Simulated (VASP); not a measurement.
# AgSbSeS (P4/mmm) in VASP: single point with PBEsol

Aim: the single point of AgSbSeS with PBEsol.

Program: VASP 6.6.1. These are calculated values, not measurements. Logs are shortened: lines on timing, memory, paths and dates and some standing lists are left out, and cuts for length are marked.

### 1 The cell of the first run

Symmetry: P4/mmm, No. 123, tetragonal system. The conventional cell has a = 3.953 Å, b = 3.953 Å, c = 5.782 Å, α = 90.00°, β = 90.00°, γ = 90.00°. Within 3.7 Å of Ag (site symmetry 4/mmm) lie 4 Se at 2.80 Å and 2 S at 2.89 Å. Sb (site symmetry 4/mmm) has 4 S at 2.80 Å and 2 Se at 2.89 Å within 3.7 Å. Within 3.7 Å of Se (site symmetry 4/mmm) lie 4 Ag at 2.80 Å and 2 Sb at 2.89 Å. S (site symmetry 4/mmm) has 4 Sb at 2.80 Å and 2 Ag at 2.89 Å within 3.7 Å.

### 2 Single point, PBEsol

INCAR reads:

```
SYSTEM = AgSbSeS
PREC = Accurate
ENCUT = 500
EDIFF = 1E-6
ISMEAR = -1
SIGMA = 0.01
LREAL = .FALSE.
LASPH = .TRUE.
NELM = 120
ALGO = Normal
ISIF = 2
LWAVE = .FALSE.
LCHARG = .FALSE.
GGA = PS
NBANDS = 22
GGA_COMPAT = .FALSE.
```

KPOINTS reads:

```
Automatic mesh
0
G
  1 1 1
  0 0 0
```

POSCAR reads:

```
AgSbSeS
1.0
    3.9533680000      0.0000000000      0.0000000000
    0.0000000000      3.9533680000      0.0000000000
    0.0000000000      0.0000000000      5.7819070000
Ag Sb Se S
1 1 1 1
Direct
    0.0000000000      0.0000000000      0.0000000000
    0.5000000000      0.5000000000      0.5000000000
    0.5000000000      0.5000000000      0.0000000000
    0.0000000000      0.0000000000      0.5000000000
```

Potentials or basis: VASP PAW PBE potentials, release 64 (Ag, Sb, Se, S).

Run with:

```sh
> cat potpaw_PBE.64/Ag/POTCAR potpaw_PBE.64/Sb/POTCAR potpaw_PBE.64/Se/POTCAR potpaw_PBE.64/S/POTCAR > POTCAR
> mpirun -np 1 vasp_gam > vasp.out
```

OUTCAR:

```text
SYSTEM = AgSbSeS
   PREC = Accurate
   ENCUT = 500
   EDIFF = 1E-6
   ISMEAR = -1
   LREAL = .FALSE.
   LASPH = .TRUE.
   NELM = 120
   ISIF = 2
   GGA = PS

 ion  position               nearest neighbor table
   1  0.000  0.000  0.000-   3 2.80   3 2.80   3 2.80   3 2.80   4 2.89   4 2.89
   2  0.500  0.500  0.500-   4 2.80   4 2.80   4 2.80   4 2.80   3 2.89   3 2.89
   3  0.500  0.500  0.000-   1 2.80   1 2.80   1 2.80   1 2.80   2 2.89   2 2.89
   4  0.000  0.000  0.500-   2 2.80   2 2.80   2 2.80   2 2.80   1 2.89   1 2.89

  LATTYP: Found a simple tetragonal cell.
 ALAT       =     3.9533680000
 C/A-ratio  =     1.4625268885

  Lattice vectors:

 A1 = (   3.9533680000,   0.0000000000,   0.0000000000)
 A2 = (   0.0000000000,   3.9533680000,   0.0000000000)
 A3 = (   0.0000000000,   0.0000000000,   5.7819070000)

Analysis of symmetry for initial positions (statically):
=====================================================================
 Subroutine PRICEL returns:
 Original cell was already a primitive cell.

 Routine SETGRP: Setting up the symmetry group for a
 simple tetragonal supercell.

 Subroutine GETGRP returns: Found 16 space group operations
 (whereof 16 operations were pure point group operations)
 out of a pool of 16 trial point group operations.

The static configuration has the point symmetry D_4h.

Analysis of symmetry for dynamics (positions and initial velocities):
=====================================================================
 Subroutine PRICEL returns:
 Original cell was already a primitive cell.

 Routine SETGRP: Setting up the symmetry group for a
 simple tetragonal supercell.

 Subroutine GETGRP returns: Found 16 space group operations
 (whereof 16 operations were pure point group operations)
 out of a pool of 16 trial point group operations.

The dynamic configuration has the point symmetry D_4h.

 Subroutine INISYM returns: Found 16 space group operations
 (whereof 16 operations are pure point group operations),
 and found     1 'primitive' translations

----------------------------------------------------------------------------------------

                                     Primitive cell

  volume of cell :      90.3661

  direct lattice vectors                    reciprocal lattice vectors
     3.953368000  0.000000000  0.000000000     0.252948878  0.000000000  0.000000000
     0.000000000  3.953368000  0.000000000     0.000000000  0.252948878  0.000000000
     0.000000000  0.000000000  5.781907000     0.000000000  0.000000000  0.172953318

  length of vectors
     3.953368000  3.953368000  5.781907000     0.252948878  0.252948878  0.172953318

  position of ions in fractional coordinates (direct lattice)
     0.000000000  0.000000000  0.000000000
     0.500000000  0.500000000  0.500000000
     0.500000000  0.500000000  0.000000000
     0.000000000  0.000000000  0.500000000

  ion indices of the primitive-cell ions
   primitive index   ion index
                 1           1
                 2           2
                 3           3
                 4           4

----------------------------------------------------------------------------------------

 KPOINTS: Automatic mesh

Automatic generation of k-mesh.
 Grid dimensions read from file:
 generate k-points for:    1    1    1

 Generating k-lattice:

  Cartesian coordinates                     Fractional coordinates (reciprocal lattice)
     0.252948878  0.000000000  0.000000000     1.000000000  0.000000000  0.000000000
     0.000000000  0.252948878  0.000000000     0.000000000  1.000000000  0.000000000
     0.000000000  0.000000000  0.172953318     0.000000000  0.000000000  1.000000000

  Length of vectors
     0.252948878  0.252948878  0.172953318

  Shift w.r.t. Gamma in fractional coordinates (k-lattice)
     0.000000000  0.000000000  0.000000000

 Subroutine IBZKPT returns following result:
 ===========================================

 Found      1 irreducible k-points:

 Following reciprocal coordinates:
            Coordinates               Weight
  0.000000  0.000000  0.000000      1.000000
   k-points           NKPTS =      1   k-points in BZ     NKDIM =      1   number of bands    NBANDS=     22
   number of dos      NEDOS =    301   number of ions     NIONS =      4
   total plane-waves  NPLWV =  37800
   dimension x,y,z NGX =    30 NGY =   30 NGZ =   42
   dimension x,y,z NGXF=    60 NGYF=   60 NGZF=   84
   ions per type =               1   1   1   1
   NGX,Y,Z   is equivalent  to a cutoff of  12.62, 12.62, 12.08 a.u.
   NGXF,Y,Z  is equivalent  to a cutoff of  25.23, 25.23, 24.15 a.u.
 SYSTEM =  AgSbSeS
   PREC   = accura    normal or accurate (medium, high low for compatibility)
   ISTART =      0    job   : 0-new  1-cont  2-samecut
   ICHARG =      2    charge: 1-file 2-atom 10-const
   ISPIN  =      1    spin polarized calculation?
   LNONCOLLINEAR =      F non collinear calculations
   LSORBIT =      F    spin-orbit coupling
   LASPH  =      T    aspherical Exc in radial PAW
   ENCUT  =  500.0 eV  36.75 Ry    6.06 a.u.   7.21  7.21 10.54*2*pi/ulx,y,z
   NELM   =    120;   NELMIN=  2; NELMDL= -5     # of ELM steps
   EDIFF  = 0.1E-05   stopping-criterion for ELM
   LREAL  =      F    real-space projection
   EDIFFG = 0.1E-04   stopping-criterion for IOM
   NSW    =      0    number of steps for IOM
   IBRION =     -1    ionic relax: 0-MD 1-quasi-New 2-CG
   NFREE  =      0    steps in history (QN), initial steepest desc. (CG)
   ISIF   =      2    stress and relaxation
   ISYM   =      2    0-nonsym 1-usesym 2-fastsym
   POTIM  = 0.5000    time-step for ionic-motion
   TEBEG  =    0.0;   TEEND  =   0.0 temperature during run
   PSTRESS=    0.0 pullay stress
   NELECT =      28.0000    total number of electrons
   NUPDOWN=      -1.0000    fix difference up-down
   EMIN   =  10.00;   EMAX   =-10.00  energy-range for DOS
   EFERMI =   0.00;   METHOD = LEGACY
   ISMEAR =    -1;   SIGMA  =   0.01  broadening in eV -4-tet -1-fermi 0-gaus
   EFERMI_NEDOS =   21; number of points for ismear=-14 and -15
   IALGO  =     38    algorithm
   IMIX   =      4    mixing-type and parameters
     AMIX     =   0.40;   BMIX     =  1.00
     AMIX_MAG =   1.60;   BMIX_MAG =  1.00
  volume/ion in A,a.u.               =      22.59       152.46
  Fermi-wavevector in a.u.,A,eV,Ry     =   1.107794  2.093427 16.697170  1.227207
  Thomas-Fermi vector in A             =   2.244313
   LORBIT       =      0    0 simple, 1 ext, 2 COOP (PROOUT), +10 PAW based schemes
   GGA     = PS    functional components
   LHFCALC =     F    Hartree Fock is set to
   AEXX    =    0.0000 exact exchange contribution
   IVDW    =     0    specifies the selected vdW correction
   LEPSILON=     F    determine dielectric tensor
   LRPA    =     F    only Hartree local field effects (RPA)
 non-spin polarized calculation
  energy-cutoff  :      500.00
  volume of cell :       90.37
 maximum number of plane-waves:      1155
 NGX is ok and might be reduce to    30
   NGX = 15   NGY = 15   NGZ = 21

 number of electron      28.0000007 magnetization

 Free energy of the ion-electron system (eV)
  ---------------------------------------------------
  ext. energy  EPLUGINS =         0.00000000
  ---------------------------------------------------
  free energy    TOTEN  =       -14.93128056 eV

  energy without entropy =      -14.93128056  energy(sigma->0) =      -14.93128056

 E-fermi :   5.8405     XC(G=0): -10.1567

 val. band max:        5.5193900056   @ k =   0.0000   0.0000   0.0000
 cond. band min:       7.2999318749   @ k =   0.0000   0.0000   0.0000
 fundamental gap:      1.7805418693
 Fermi energy:         5.8404695657

 k-point     1 :       0.0000    0.0000    0.0000
  band No.  band energies     occupation
      1      -8.2942      2.00000
      2      -5.7767      2.00000
      3      -1.3234      2.00000
      4       0.3678      2.00000
      5       1.7452      2.00000
      6       1.7452      2.00000
      7       1.7774      2.00000
      8       2.0811      2.00000
      9       2.2005      2.00000
     10       2.2005      2.00000
     11       2.3830      2.00000
     12       4.6107      2.00000
     13       5.5194      2.00000
     14       5.5194      2.00000
     15       7.2999      0.00000
     16       9.1733      0.00000
     17       9.8890      0.00000
     18       9.8890      0.00000
     19      10.9399      0.00000
     20      13.0361      0.00000
     21      13.0361      0.00000
     22      14.0667      0.00000

------------------------ aborting loop because EDIFF is reached ----------------------------------------

  FORCE on cell =-STRESS in cart. coord.  units (eV):
  Direction    XX          YY          ZZ          XY          YZ          ZX
  --------------------------------------------------------------------------------------
  -------------------------------------------------------------------------------------
  Total        4.3813239      4.3813239    -10.5272584      0.0000000     -0.0000000     -0.0000000
  in kB       77.6802045     77.6802045   -186.6466834      0.0000000     -0.0000000     -0.0000000
  external PRESSURE =     -10.4287581 kB  Pullay stress =       0.0000000 kB

 VOLUME and BASIS-vectors are now :
 -----------------------------------------------------------------------------
  energy-cutoff  :      500.00
  volume of cell :       90.37
      direct lattice vectors                 reciprocal lattice vectors
     3.953368000  0.000000000  0.000000000     0.252948878  0.000000000  0.000000000
     0.000000000  3.953368000  0.000000000     0.000000000  0.252948878  0.000000000
     0.000000000  0.000000000  5.781907000     0.000000000  0.000000000  0.172953318

 POSITION                                       TOTAL-FORCE (eV/Angst)
 -----------------------------------------------------------------------------------
      0.00000      0.00000      0.00000         0.000000      0.000000      0.000000
      1.97668      1.97668      2.89095         0.000000      0.000000      0.000000
      1.97668      1.97668      0.00000         0.000000      0.000000      0.000000
      0.00000      0.00000      2.89095         0.000000      0.000000      0.000000
 -----------------------------------------------------------------------------------
    total drift:                               -0.000000      0.000000      0.000000

  FREE ENERGIE OF THE ION-ELECTRON SYSTEM (eV)
  ---------------------------------------------------
  free  energy   TOTEN  =       -14.9312805589 eV

  energy  without entropy=      -14.9312805589  energy(sigma->0) =      -14.93128056
```

Wall time 4.1 s (1 thread of AMD EPYC 9R45 (Zen 5), shared host); peak memory 0.15 GiB.

Results:

| Item | Value |
| --- | --- |
| Free energy | -14.9313 eV |
| Pressure | -1.0 GPa |

Stress tensor (GPa, compression positive):
```
  7.77   0.00   0.00
  0.00   7.77   0.00
  0.00   0.00 -18.66
```

Caveat: the k points lie up to 1.59 Å⁻¹ apart, too coarse for converged energies, forces and pressures; the PAW data sets were made with another functional, which shifts forces and pressure a little; spin-orbit coupling is left out, which moves the levels of the heavy elements.
